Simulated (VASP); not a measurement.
# Na3PS4 (I-43m) in VASP: single point with PBEsol

Aim: the single point of Na3PS4 with PBEsol.

Everything below comes from runs of VASP 6.6.1. Logs are shortened: lines on timing, memory, paths and dates and some standing lists are left out, and cuts for length are marked.

**1. The cell of the first run**

Symmetry: I-43m, No. 217, cubic system. Conventional cell: a = 6.947 Å, b = 6.947 Å, c = 6.947 Å, α = 90.00°, β = 90.00°, γ = 90.00°. Within 3.7 Å of Na (site symmetry -42m) lie 8 S at 2.84 to 3.44 Å and 4 Na at 3.47 Å and 2 P at 3.47 Å. Within 2.7 Å of P (site symmetry -43m) lie 4 S at 2.06 Å. Within 2.7 Å of S (site symmetry 3m) lie 1 P at 2.06 Å.

**2. Single point, PBEsol**

Contents of INCAR:

```
SYSTEM = Na3PS4
PREC = Accurate
ENCUT = 520
EDIFF = 1E-7
ISMEAR = 0
SIGMA = 0.1
LREAL = Auto
LASPH = .True.
NELM = 100
ALGO = Normal
ISIF = 2
LWAVE = .False.
LCHARG = .False.
GGA = PS
NBANDS = 64
ISYM = 0
```

Contents of KPOINTS:

```
Automatic mesh
0
Gamma
  2 2 2
  0.5 0.5 0.5
```

Contents of POSCAR:

```
Na3PS4
1.0
    6.9466685600      0.0000000000      0.0000000000
    0.0000000000      6.9466685600      0.0000000000
    0.0000000000      0.0000000000      6.9466685600
Na P S
6 2 8
Direct
    0.5000000000      0.0000000000      0.0000000000
    0.0000000000      0.5000000000      0.5000000000
    0.0000000000      0.0000000000      0.5000000000
    0.5000000000      0.5000000000      0.0000000000
    0.0000000000      0.5000000000      0.0000000000
    0.5000000000      0.0000000000      0.5000000000
    0.0000000000      0.0000000000      0.0000000000
    0.5000000000      0.5000000000      0.5000000000
    0.8291647550      0.1708352450      0.1708352450
    0.3291647550      0.6708352450      0.6708352450
    0.3291647550      0.3291647550      0.3291647550
    0.8291647550      0.8291647550      0.8291647550
    0.1708352450      0.1708352450      0.8291647550
    0.6708352450      0.6708352450      0.3291647550
    0.1708352450      0.8291647550      0.1708352450
    0.6708352450      0.3291647550      0.6708352450
```

Potentials or basis: VASP PAW PBE potentials, release 64 (Na_pv, P, S).

Command:

```
cat potpaw_PBE.64/Na_pv/POTCAR potpaw_PBE.64/P/POTCAR potpaw_PBE.64/S/POTCAR > POTCAR
mpirun -np 1 vasp_std > vasp.out
```

OUTCAR:

```text
SYSTEM = Na3PS4
   PREC = Accurate
   ENCUT = 520
   EDIFF = 1E-7
   ISMEAR = 0
   LREAL = Auto
   LASPH = .True.
   NELM = 100
   ISIF = 2
   GGA = PS
   ISYM = 0

 ion  position               nearest neighbor table
   1  0.500  0.000  0.000-
   2  0.000  0.500  0.500-
   3  0.000  0.000  0.500-
   4  0.500  0.500  0.000-
   5  0.000  0.500  0.000-
   6  0.500  0.000  0.500-
   7  0.000  0.000  0.000-   9 2.06  12 2.06  13 2.06  15 2.06
   8  0.500  0.500  0.500-  10 2.06  11 2.06  14 2.06  16 2.06
   9  0.829  0.171  0.171-   7 2.06
  10  0.329  0.671  0.671-   8 2.06
  11  0.329  0.329  0.329-   8 2.06
  12  0.829  0.829  0.829-   7 2.06
  13  0.171  0.171  0.829-   7 2.06
  14  0.671  0.671  0.329-   8 2.06
  15  0.171  0.829  0.171-   7 2.06
  16  0.671  0.329  0.671-   8 2.06

IMPORTANT INFORMATION: All symmetrisations will be switched off!
NOSYMM: (Re-)initialisation of all symmetry stuff for point group C_1.

----------------------------------------------------------------------------------------

                                     Primitive cell

  volume of cell :     335.2199

  direct lattice vectors                    reciprocal lattice vectors
     6.946668560  0.000000000  0.000000000     0.143953896  0.000000000  0.000000000
     0.000000000  6.946668560  0.000000000     0.000000000  0.143953896  0.000000000
     0.000000000  0.000000000  6.946668560     0.000000000  0.000000000  0.143953896

  length of vectors
     6.946668560  6.946668560  6.946668560     0.143953896  0.143953896  0.143953896

  position of ions in fractional coordinates (direct lattice)
     0.500000000  0.000000000  0.000000000
     0.000000000  0.500000000  0.500000000
     0.000000000  0.000000000  0.500000000
     0.500000000  0.500000000  0.000000000
     0.000000000  0.500000000  0.000000000
     0.500000000  0.000000000  0.500000000
[... 8 lines left out ...]
     0.170835245  0.829164755  0.170835245
     0.670835245  0.329164755  0.670835245

  ion indices of the primitive-cell ions
   primitive index   ion index
                 1           1
                 2           2
                 3           3
                 4           4
                 5           5
                 6           6
[... 8 lines left out ...]
                15          15
                16          16

----------------------------------------------------------------------------------------

 KPOINTS: Automatic mesh

Automatic generation of k-mesh.
 Grid dimensions read from file:
 generate k-points for:    2    2    2

 Generating k-lattice:

  Cartesian coordinates                     Fractional coordinates (reciprocal lattice)
     0.071976948  0.000000000  0.000000000     0.500000000  0.000000000  0.000000000
     0.000000000  0.071976948  0.000000000     0.000000000  0.500000000  0.000000000
     0.000000000  0.000000000  0.071976948     0.000000000  0.000000000  0.500000000

  Length of vectors
     0.071976948  0.071976948  0.071976948

  Shift w.r.t. Gamma in fractional coordinates (k-lattice)
     0.500000000  0.500000000  0.500000000

 Subroutine IBZKPT returns following result:
 ===========================================

 Found      4 irreducible k-points:

 Following reciprocal coordinates:
            Coordinates               Weight
  0.250000  0.250000  0.250000      2.000000
 -0.250000  0.250000  0.250000      2.000000
 -0.250000 -0.250000  0.250000      2.000000
  0.250000 -0.250000  0.250000      2.000000
   k-points           NKPTS =      4   k-points in BZ     NKDIM =      4   number of bands    NBANDS=     64
   number of dos      NEDOS =    301   number of ions     NIONS =     16
   total plane-waves  NPLWV = 157464
   dimension x,y,z NGX =    54 NGY =   54 NGZ =   54
   dimension x,y,z NGXF=   108 NGYF=  108 NGZF=  108
   ions per type =               6   2   8
   NGX,Y,Z   is equivalent  to a cutoff of  12.92, 12.92, 12.92 a.u.
   NGXF,Y,Z  is equivalent  to a cutoff of  25.85, 25.85, 25.85 a.u.
 SYSTEM =  Na3PS4
   PREC   = accura    normal or accurate (medium, high low for compatibility)
   ISTART =      0    job   : 0-new  1-cont  2-samecut
   ICHARG =      2    charge: 1-file 2-atom 10-const
   ISPIN  =      1    spin polarized calculation?
   LNONCOLLINEAR =      F non collinear calculations
   LSORBIT =      F    spin-orbit coupling
   LASPH  =      T    aspherical Exc in radial PAW
   ENCUT  =  520.0 eV  38.22 Ry    6.18 a.u.  12.92 12.92 12.92*2*pi/ulx,y,z
   NELM   =    100;   NELMIN=  2; NELMDL= -5     # of ELM steps
   EDIFF  = 0.1E-06   stopping-criterion for ELM
   LREAL  =      T    real-space projection
   EDIFFG = 0.1E-05   stopping-criterion for IOM
   NSW    =      0    number of steps for IOM
   IBRION =     -1    ionic relax: 0-MD 1-quasi-New 2-CG
   NFREE  =      0    steps in history (QN), initial steepest desc. (CG)
   ISIF   =      2    stress and relaxation
   ISYM   =      0    0-nonsym 1-usesym 2-fastsym
   POTIM  = 0.5000    time-step for ionic-motion
   TEBEG  =    0.0;   TEEND  =   0.0 temperature during run
   PSTRESS=    0.0 pullay stress
   NELECT =     100.0000    total number of electrons
   NUPDOWN=      -1.0000    fix difference up-down
   EMIN   =  10.00;   EMAX   =-10.00  energy-range for DOS
   EFERMI =   0.00;   METHOD = LEGACY
   ISMEAR =     0;   SIGMA  =   0.10  broadening in eV -4-tet -1-fermi 0-gaus
   EFERMI_NEDOS =   21; number of points for ismear=-14 and -15
   IALGO  =     38    algorithm
   IMIX   =      4    mixing-type and parameters
     AMIX     =   0.40;   BMIX     =  1.00
     AMIX_MAG =   1.60;   BMIX_MAG =  1.00
  volume/ion in A,a.u.               =      20.95       141.39
  Fermi-wavevector in a.u.,A,eV,Ry     =   1.093868  2.067111 16.280013  1.196547
  Thomas-Fermi vector in A             =   2.230162
   LORBIT       =      0    0 simple, 1 ext, 2 COOP (PROOUT), +10 PAW based schemes
   GGA     = PS    functional components
   LHFCALC =     F    Hartree Fock is set to
   AEXX    =    0.0000 exact exchange contribution
   IVDW    =     0    specifies the selected vdW correction
   LEPSILON=     F    determine dielectric tensor
   LRPA    =     F    only Hartree local field effects (RPA)
 non-spin polarized calculation
 Gauss-broadening in eV      SIGMA  =   0.10
  energy-cutoff  :      520.00
  volume of cell :      335.22
 maximum number of plane-waves:      9033
 NGX is ok and might be reduce to    54
   NGX = 25   NGY = 25   NGZ = 25

 number of electron     100.0000106 magnetization

 Free energy of the ion-electron system (eV)
  ---------------------------------------------------
  ext. energy  EPLUGINS =         0.00000000
  ---------------------------------------------------
  free energy    TOTEN  =       -69.31818801 eV

  energy without entropy =      -69.31818801  energy(sigma->0) =      -69.31818801

 E-fermi :   2.6840     XC(G=0):  -8.8603

 val. band max:        2.2123646028   @ k =   0.2500  -0.2500   0.2500
 cond. band min:       5.2700867737   @ k =  -0.2500   0.2500   0.2500
 fundamental gap:      3.0577221709
 Fermi energy:         2.6840219109

 k-point     1 :       0.2500    0.2500    0.2500
  band No.  band energies     occupation
      1     -20.3445      2.00000
      2     -20.3439      2.00000
      3     -20.3439      2.00000
      4     -20.3437      2.00000
      5     -20.3437      2.00000
      6     -20.3429      2.00000
[... 54 lines left out ...]
     61       8.0469      0.00000
     62       8.0888      0.00000

 k-point     2 :      -0.2500    0.2500    0.2500
  band No.  band energies     occupation
      1     -20.3445      2.00000
      2     -20.3439      2.00000
      3     -20.3439      2.00000
      4     -20.3437      2.00000
      5     -20.3437      2.00000
      6     -20.3429      2.00000
[... 54 lines left out ...]
     61       8.0469      0.00000
     62       8.0888      0.00000

 k-point     3 :      -0.2500   -0.2500    0.2500
  band No.  band energies     occupation
      1     -20.3445      2.00000
      2     -20.3439      2.00000
      3     -20.3439      2.00000
      4     -20.3437      2.00000
      5     -20.3437      2.00000
      6     -20.3429      2.00000
[... 54 lines left out ...]
     61       8.0469      0.00000
     62       8.0888      0.00000

 k-point     4 :       0.2500   -0.2500    0.2500
  band No.  band energies     occupation
      1     -20.3445      2.00000
      2     -20.3439      2.00000
      3     -20.3439      2.00000
      4     -20.3437      2.00000
      5     -20.3437      2.00000
      6     -20.3429      2.00000
[... 54 lines left out ...]
     61       8.0469      0.00000
     62       8.0888      0.00000
 [bands above 62 left out]

------------------------ aborting loop because EDIFF is reached ----------------------------------------

  FORCE on cell =-STRESS in cart. coord.  units (eV):
  Direction    XX          YY          ZZ          XY          YZ          ZX
  --------------------------------------------------------------------------------------
  -------------------------------------------------------------------------------------
  Total        0.3598397      0.3598480      0.3598813      0.0000335      0.0000653     -0.0000878
  in kB        1.7198474      1.7198869      1.7200462      0.0001602      0.0003122     -0.0004197
  external PRESSURE =       1.7199268 kB  Pullay stress =       0.0000000 kB

 VOLUME and BASIS-vectors are now :
 -----------------------------------------------------------------------------
  energy-cutoff  :      520.00
  volume of cell :      335.22
      direct lattice vectors                 reciprocal lattice vectors
     6.946668560  0.000000000  0.000000000     0.143953896  0.000000000  0.000000000
     0.000000000  6.946668560  0.000000000     0.000000000  0.143953896  0.000000000
     0.000000000  0.000000000  6.946668560     0.000000000  0.000000000  0.143953896

 POSITION                                       TOTAL-FORCE (eV/Angst)
 -----------------------------------------------------------------------------------
      3.47333      0.00000      0.00000        -0.000001      0.000001     -0.000000
      0.00000      3.47333      3.47333        -0.000000      0.000002     -0.000002
      0.00000      0.00000      3.47333         0.000000      0.000001     -0.000001
      3.47333      3.47333      0.00000        -0.000001      0.000002     -0.000000
      0.00000      3.47333      0.00000         0.000000      0.000002      0.000000
      3.47333      0.00000      3.47333        -0.000001      0.000002     -0.000001
[... 8 lines left out ...]
      1.18674      5.75993      1.18674         0.085037     -0.085038      0.085036
      4.66007      2.28660      4.66007         0.085039     -0.085035      0.085037
 -----------------------------------------------------------------------------------
    total drift:                                0.000007     -0.000036      0.000013

  FREE ENERGIE OF THE ION-ELECTRON SYSTEM (eV)
  ---------------------------------------------------
  free  energy   TOTEN  =       -69.3181880073 eV

  energy  without entropy=      -69.3181880073  energy(sigma->0) =      -69.31818801
```

It took 81 s on 1 thread of AMD EPYC 9R45 (Zen 5), shared host; peak memory 0.37 GiB.

What came out:

| Quantity | Value |
| --- | --- |
| Free energy | -69.3182 eV |
| Pressure | 0.2 GPa |
| Largest force | 0.147 eV/Å |
| Band gap on the k mesh | 3.06 eV |

Forces in eV/Å, atoms in the order of the input:
```
Na   0.000  0.000  0.000
Na   0.000  0.000  0.000
Na   0.000  0.000  0.000
Na   0.000  0.000  0.000
Na   0.000  0.000  0.000
Na   0.000  0.000  0.000
P    0.000  0.000  0.000
P    0.000  0.000  0.000
S   -0.085  0.085  0.085
S   -0.085  0.085  0.085
S   -0.085 -0.085 -0.085
S   -0.085 -0.085 -0.085
S    0.085  0.085 -0.085
S    0.085  0.085 -0.085
S    0.085 -0.085  0.085
S    0.085 -0.085  0.085
```

Caveat: the PAW data sets were made with another functional, which shifts forces and pressure a little; a shifted mesh leaves out Γ, where band edges can lie.
